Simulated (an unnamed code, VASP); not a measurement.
# BeSe in two plane-wave programs

One calculation is typed for both programs; each brings its own data sets. How far apart do they land? The cell is taken from a series of runs on this material, whose earlier steps may have relaxed, scaled, displaced or heated it; both programs get it as it stands.

Method: plane waves, with VASP 6.6.1 beside it; PBE, in the unnamed code.

## (1) The starting structure

It takes space group F-43m (No. 216, cubic). The conventional cell has a = 5.125 Å, b = 5.125 Å, c = 5.125 Å, α = 90.00°, β = 90.00°, γ = 90.00°. Nearest to Be lie 4 Se at 2.22 Å. Nearest to Se lie 4 Be at 2.22 Å. Farther neighbours and most contacts between anions are not listed.

## (2) the unnamed code: single point, PBE

The unnamed code runs on its default PAW (the set named soft_2) files.

With cell and atoms fixed, the geometry can't cause a difference; cores, projectors, grids and the points listed under the comparison can.

The input, input.yaml:

```yaml
crystal:
  lattice:
    - [0.0, 2.5626829566, 2.5626829566]
    - [2.5626829566, 0.0, 2.5626829566]
    - [2.5626829566, 2.5626829566, 0.0]
  atoms:
    - { symbol: Be, position: [0.0, 0.0, 0.0] }
    - { symbol: Se, position: [0.25, 0.25, 0.25] }
kpoints:
  mp_grid: { grid: [8, 8, 8] }
hamiltonian:
  xc: pbe
scf:
  occupations: { method: fixed }
output:
  forces: true
  stress: true
  eigenvalues: true
```

Command:

```bash
dft run input.yaml --threads 2 --pin off --max-ram 5120MiB --backend cpu --events-out ev --progress --plain --runs-dir out
```

Numbers of over 12 decimals in the logs are rounded to 6 here.

The log of the run:

```text
Engine: dft, aarch64-unknown-linux-gnu
Pseudopotentials: kind: paw
Pseudopotential: Be, paw, valence charge 2, recommended cutoff 420 eV (normal), Be.paw
Pseudopotential: Se, paw, valence charge 16, recommended cutoff 420 eV (normal), Se.paw
Functional definition: PBE
  parameter kappa = 0.804
  parameter beta = 0.066725
  exchange = pbe_x(kappa = kappa, mu = beta*pi^2/3)
  correlation = pbe_c(beta = beta)
Crystal: 2 atoms, lattice volume = 33.660 Å³
Basis set: ecut = 420 eV, 645 PW (Γ), exchange–correlation on 50×50×50 points (8 copies of the dense FFT grid, shifted against one another)
Bands: 13, of which v1, the nominal top of the filled ones, is band 9 counted from 1 (8 counted from 0)
Symmetry: 24 space group operations
Space group: F-43m (ITA 216), of the structure as read, at distance tolerance 3.2e-5 Å
k-points: 29 of 512 (time reversal used)
Non-local potential: Be, projectors of the file, l = 0: 2, l = 1: 2, l = 2: 1
Non-local potential: Se, projectors of the file, l = 0: 2, l = 1: 2, l = 2: 3, l = 3: 1
PAW form: soft (Blöchl's): semilocal exchange-correlation on the pseudo side does not see the compensation charge
PAW one-centre angular grid: Be, 110 points (default); XC on 64 Gauss nodes
PAW one-centre angular grid: Se, 590 points (default); XC on 64 Gauss nodes
Initial density: superposition of atomic densities (neutral atoms: chi_scale 0, normalization atom), corrected by the library's trained network
Initial wavefunctions: pseudopotential atomic-orbital guess
Functional: x = pbe(κ = 0.804, μ = 0.219515), c = pbe(β = 0.066725)
SCF iter   1: F=—  HF=-5563.429521 eV  |F-HF|=—  |Δ(HF+E_count)|=         —  Δρ=4.41e-4  dr2=2.63e-5  ethr=1.77e-3  ⟨swp⟩=4.9  Hψ=1982  notcnv=0  defer=48
preconditioner: auto → none  [insulator: Δε(μ)=2.607 eV  Ē_g=12.211 eV  n_scr=14 (ndim 8)  ℏωp=18.1 eV  f_vac=0.010  ε∞_Penn≈3.2]
SCF iter   2: F=—  HF=-5563.429517 eV  |F-HF|=—  |Δ(HF+E_count)|=   4.28e-6  Δρ=3.27e-4  dr2=3.69e-5  ethr=1.46e-7  ⟨swp⟩=2.0  Hψ=918  notcnv=0  defer=53
SCF iter   3: F=—  HF=-5563.429524 eV  |F-HF|=—  |Δ(HF+E_count)|=   7.02e-6  Δρ=1.13e-4  dr2=9.59e-7  ethr=1.46e-7  ⟨swp⟩=2.0  Hψ=643  notcnv=0  defer=54
SCF iter   4: F=—  HF=-5563.429533 eV  |F-HF|=—  |Δ(HF+E_count)|=   8.96e-6  Δρ=5.82e-5  dr2=1.02e-6  ethr=5.33e-9  ⟨swp⟩=2.0  Hψ=498  notcnv=0  defer=54
iter 5 did not close the SCF: its close was put off for the readings that it lacked (scf_convergence_deferred on its scf_iter line)
SCF iter   5: F=-5563.429534 eV  HF=-5563.429534 eV  |F-HF|=8.75e-8  |Δ(HF+E_count)|=   7.35e-7  Δρ=1.44e-5  dr2=9.01e-8  ethr=5.33e-9  ⟨swp⟩=3.0  Hψ=638  notcnv=0  defer=54
SCF iter   6: F=-5563.429534 eV  HF=-5563.429534 eV  |F-HF|=9.46e-9  |Δ(HF+E_count)|=   1.63e-8  Δρ=4.22e-6  dr2=9.05e-9  ethr=5.01e-10  ⟨swp⟩=5.1  Hψ=2070  notcnv=0
SCF 1 converged in 6 iterations: F = -5563.429534 eV  dr2 = 9.05e-9
  greatest PAW one-centre occupation: 1.000 electrons in one spin orbital (limit 2), on the Se atom at site 1 (counted from 0), in its partial waves of l = 2
SCF converged after 6 iterations
Free energy (F): -5563.429534 eV
Harris-Foulkes:  -5563.429534 eV  (|F-HF|=9.46e-9)
Internal energy: -5563.429534 eV  (E = F + TS)
E sigma→0 (E₀):  -5563.429534 eV
Fermi energy:    7.118695 eV
--- Per-component energies (eV) ---
  E_band       = -381.296897
  E_kinetic    = 139.662362
  E_local      = -2511.632277  (includes V_loc(G=0)·N_el)
  E_nonlocal   = -591.903433
  E_hartree    = 1241.735006
  E_xc         = -124.306603
  E_vxc        = -119.481231  (∫ρ·V_xc dr)
  E_paw        = -1970.343174  (= ΣΔE_a)
  E_vpaw       = 218.592744  (= ΣTr[D̂ρ^β])
  E_aug_tail   = -0.000562  (compensation charges beyond the density's cutoff)
  E_ewald      = -1746.640854
  E_smearing   = -0.000000  (= −TS)
  E_closure    = -0.000000  (closes the sum)
  Σ components = -5563.429534   (vs F -5563.429534, Δ=0.00e0)
--- Forces (eV/Å), atoms counted from 1 ---
  atom   1  Be     0.00000000    -0.00000000     0.00000000
  atom   2  Se    -0.00000000    -0.00000000    -0.00000000
  max |Σ_I F_I| component: 3.19e-16 eV/Å
--- Stress (GPa, compression-positive) ---
        2.436728      -0.000000      -0.000000
       -0.000000       2.436728       0.000000
       -0.000000       0.000000       2.436728
  P = ⅓ Tr σ = 2.4367 GPa (24.367 kbar)
--- Band table (eV; the first three rows and the last of 29) ---
  k-point 0: bands = [... 5 lower, -6.7527, 7.1187, 7.1187, 7.1187, 11.5665, 12.1397, 12.1397, 12.1397]
  k-point 1: bands = [... 5 lower, -6.5969, 5.7946, 6.9043, 6.9043, 11.7356, 12.4939, 12.4939, 13.3230]
  k-point 2: bands = [... 5 lower, -6.1725, 3.6819, 6.4839, 6.4839, 11.6435, 13.0459, 13.0459, 15.5366]
  k-point 28: bands = [... 5 lower, -4.8781, 2.6697, 3.2595, 3.7769, 13.2827, 14.2932, 14.5093, 15.2120]
```

Run time: 1.1 s. Hardware: 2 threads of Arm Neoverse V2, shared host.

The run ends at a pressure of 2.44 GPa.

## (3) VASP: single point, PBE

The same cell, functional and mesh now go to VASP, with its own data sets.

Lines of VASP's logs that name or quote its potential files are left out.

The input, INCAR:

```
SYSTEM = BeSe
PREC = Accurate
ENCUT = 520
EDIFF = 1E-6
ISMEAR = 0
SIGMA = 0.01
LREAL = .FALSE.
LASPH = .TRUE.
NELM = 60
ALGO = Normal
ISIF = 2
LWAVE = .FALSE.
LCHARG = .TRUE.
GGA = PE
LELF = .TRUE.
LVHAR = .TRUE.
NBANDS = 11
```

The input, POSCAR:

```
BeSe
1.0
    0.0000000000      2.5626829566      2.5626829566
    2.5626829566      0.0000000000      2.5626829566
    2.5626829566      2.5626829566      0.0000000000
Be Se
1 1
Direct
    0.0000000000      0.0000000000      0.0000000000
    0.2500000000      0.2500000000      0.2500000000
```

The input, KPOINTS:

```
regular mesh
0
G
  8 8 8
  0 0 0
```

Potentials, in the order of the species: Be and Se (PBE family, release 64).

Command:

```bash
mpirun -np 1 vasp_std > vasp.out
```

The log of the run:

```text
[banner, memory and clock lines left out]
POSCAR found type information on POSCAR BeSe
 POSCAR found :  2 types and       2 ions
 LDA part: xc-table for (Slater+PW92), standard interpolation
 POSCAR, INCAR and KPOINTS ok, starting setup
 FFT: planning ... GRIDC
 FFT: planning ... GRID_SOFT
 FFT: planning ... GRID
 WAVECAR not read
 entering main loop
N       E                     dE             d eps       ncg     rms          rms(c)
DAV:   1     0.214104274549E+02    0.21410E+02   -0.37893E+03   638   0.616E+02
DAV:   2    -0.774011137697E+01   -0.29151E+02   -0.28037E+02   870   0.108E+02
DAV:   3    -0.897117365433E+01   -0.12311E+01   -0.12282E+01   837   0.225E+01
DAV:   4    -0.897646593361E+01   -0.52923E-02   -0.52919E-02   754   0.163E+00
DAV:   5    -0.897648197565E+01   -0.16042E-04   -0.16042E-04   822   0.921E-02    0.344E+00
DAV:   6    -0.888395105539E+01    0.92531E-01   -0.50194E-02   744   0.118E+00    0.213E+00
DAV:   7    -0.884889033999E+01    0.35061E-01   -0.94305E-02   789   0.160E+00    0.250E-01
DAV:   8    -0.885006684795E+01   -0.11765E-02   -0.29169E-03   710   0.321E-01    0.340E-02
DAV:   9    -0.885016646278E+01   -0.99615E-04   -0.86319E-05   861   0.622E-02    0.246E-02
DAV:  10    -0.885018218089E+01   -0.15718E-04   -0.20055E-05   719   0.256E-02    0.636E-03
DAV:  11    -0.885018315340E+01   -0.97251E-06   -0.27796E-06   821   0.859E-03
   1 F= -.88501832E+01 E0= -.88501832E+01  d E =-.615946E-30
```

Parts of OUTCAR (step 3):

```text
 ion  position               nearest neighbor table
   1  0.000  0.000  0.000-   2 2.22   2 2.22   2 2.22   2 2.22
   2  0.250  0.250  0.250-   1 2.22   1 2.22   1 2.22   1 2.22

----------------------------------------------------------------------------------------

  volume of cell :      33.6600

  direct lattice vectors                    reciprocal lattice vectors
     0.000000000  2.562682957  2.562682957    -0.195108021  0.195108021  0.195108021
     2.562682957  0.000000000  2.562682957     0.195108021 -0.195108021  0.195108021
     2.562682957  2.562682957  0.000000000     0.195108021  0.195108021 -0.195108021

 Following reciprocal coordinates:
            Coordinates               Weight
  0.000000  0.000000  0.000000      1.000000
  0.125000  0.000000  0.000000      8.000000
  0.250000  0.000000  0.000000      8.000000
  0.375000  0.000000  0.000000      8.000000
  0.500000  0.000000  0.000000      4.000000
  0.125000  0.125000  0.000000      6.000000
  0.250000  0.125000  0.000000     24.000000
  0.375000  0.125000  0.000000     24.000000
  0.500000  0.125000  0.000000     24.000000
 -0.375000  0.125000  0.000000     24.000000
 -0.250000  0.125000  0.000000     24.000000
 -0.125000  0.125000  0.000000     12.000000
  0.250000  0.250000  0.000000      6.000000
  0.375000  0.250000  0.000000     24.000000
  0.500000  0.250000  0.000000     24.000000
 -0.375000  0.250000  0.000000     24.000000
 -0.250000  0.250000  0.000000     12.000000
  0.375000  0.375000  0.000000      6.000000
  0.500000  0.375000  0.000000     24.000000
 -0.375000  0.375000  0.000000     12.000000
  0.500000  0.500000  0.000000      3.000000
  0.375000  0.250000  0.125000     24.000000
  0.500000  0.250000  0.125000     48.000000
 -0.375000  0.250000  0.125000     24.000000
 [... further k-points ...]
   k-points           NKPTS =     29   k-points in BZ     NKDIM =     29   number of bands    NBANDS=     11
   number of dos      NEDOS =    301   number of ions     NIONS =      2
   total plane-waves  NPLWV =  21952
[...]
k-point     8 :       0.3750    0.1250    0.0000
  band No.  band energies     occupation
      1      -9.3586      2.00000
      2      -1.0863      2.00000
      3       2.0478      2.00000
      4       2.0606      2.00000
      5       8.1982      0.00000
      6       9.5623      0.00000
      7      10.4396      0.00000
      8      11.5955      0.00000
      9      15.4042      0.00000
     10      16.5462      0.00000
     11      17.0185      0.00000

 k-point     9 :       0.5000    0.1250    0.0000
  band No.  band energies     occupation
      1      -8.9781      2.00000
      2      -2.0741      2.00000
      3       1.6259      2.00000
      4       2.0558      2.00000
      5       8.2711      0.00000
      6       9.5115      0.00000
      7      10.1727      0.00000
      8      13.2309      0.00000
      9      15.6422      0.00000
     10      17.8297      0.00000
     11      17.9269      0.00000

 k-point    10 :      -0.3750    0.1250    0.0000
  band No.  band energies     occupation
      1      -9.0682      2.00000
      2      -1.8572      2.00000
      3       1.4508      2.00000
      4       2.3303      2.00000
      5       8.4440      0.00000
      6       9.6049      0.00000
      7       9.9019      0.00000
      8      13.3938      0.00000
      9      15.4612      0.00000
     10      15.8132      0.00000
     11      18.1564      0.00000

 [... further k-points ...]

------------------------ aborting loop because EDIFF is reached ----------------------------------------

  FORCE on cell =-STRESS in cart. coord.  units (eV):
  Direction    XX          YY          ZZ          XY          YZ          ZX
  --------------------------------------------------------------------------------------
  augment    -4.33486    -4.33486    -4.33486    -0.00001    -0.00001    -0.00001
  -------------------------------------------------------------------------------------
  Total        0.5545151      0.5545151      0.5545151      0.0000000      0.0000000      0.0000000
  in kB       26.3942479     26.3942479     26.3942479      0.0000000      0.0000000      0.0000000
  external PRESSURE =      26.3942479 kB  Pullay stress =       0.0000000 kB

 VOLUME and BASIS-vectors are now :
 -----------------------------------------------------------------------------
  energy-cutoff  :      520.00
  volume of cell :       33.66
      direct lattice vectors                 reciprocal lattice vectors
     0.000000000  2.562682957  2.562682957    -0.195108021  0.195108021  0.195108021
     2.562682957  0.000000000  2.562682957     0.195108021 -0.195108021  0.195108021
     2.562682957  2.562682957  0.000000000     0.195108021  0.195108021 -0.195108021

 POSITION                                       TOTAL-FORCE (eV/Angst)
 -----------------------------------------------------------------------------------
      0.00000      0.00000      0.00000        -0.000000      0.000000      0.000000
      1.28134      1.28134      1.28134         0.000000     -0.000000     -0.000000
 -----------------------------------------------------------------------------------
    total drift:                                0.000000      0.000000      0.000000

  FREE ENERGIE OF THE ION-ELECTRON SYSTEM (eV)
  ---------------------------------------------------
  free  energy   TOTEN  =        -8.8501831534 eV

  energy  without entropy=       -8.8501831534  energy(sigma->0) =       -8.85018315

[... 14 further parts left out ...]
```

The run ends at a pressure of 2.64 GPa.

## (4) Comparison

Known differences besides the potentials themselves: fixed occupations in the unnamed code, narrow Gaussian smearing in VASP; the data sets hold 18 valence electrons in the unnamed code (on its default PAW (the set named soft_2) files) and 8 in VASP; the cutoff is 420 eV in the unnamed code and 520 eV in VASP. Total energies have different zeros and are not compared.

The two programs side by side:

```tsv
quantity	unnamed code	VASP	difference
pressure (GPa)	2.44	2.64	-0.20
gap on the k mesh (eV)	2.609	2.597	+0.012
```

A gap on the mesh is an upper bound, since the band edges may lie between its points.

## (5) Summary of results

| Property | Result |
| --- | --- |
| difference in gap on the k mesh (single point, PBE) | 0.012 eV |

What this shows: The difference in gap on the k mesh is 0.012 eV (single point, PBE), within the 0.08 eV picked in this series as the mark of a large difference. The data sets hold unlike numbers of valence electrons (18 in the unnamed code and 8 in VASP), so part of the differences may come from the potentials. How closely two codes agree says nothing of how well the functional describes the real material.

[Lines on the potential files, build, host, timing and source positions are cut from VASP's logs without a mark.]

[Logs are printed without paths, hosts, clocks, repeated set-up lines and the standing remarks that a program may print on its own settings, such as how far it seeks lower states.]

[Hosts, paths, dates, database ids (printed as entryN), source tags and the programs' standing remarks are cut or masked in the printed files.]

[VASP runs that did not converge can be left out without a line of their own.]
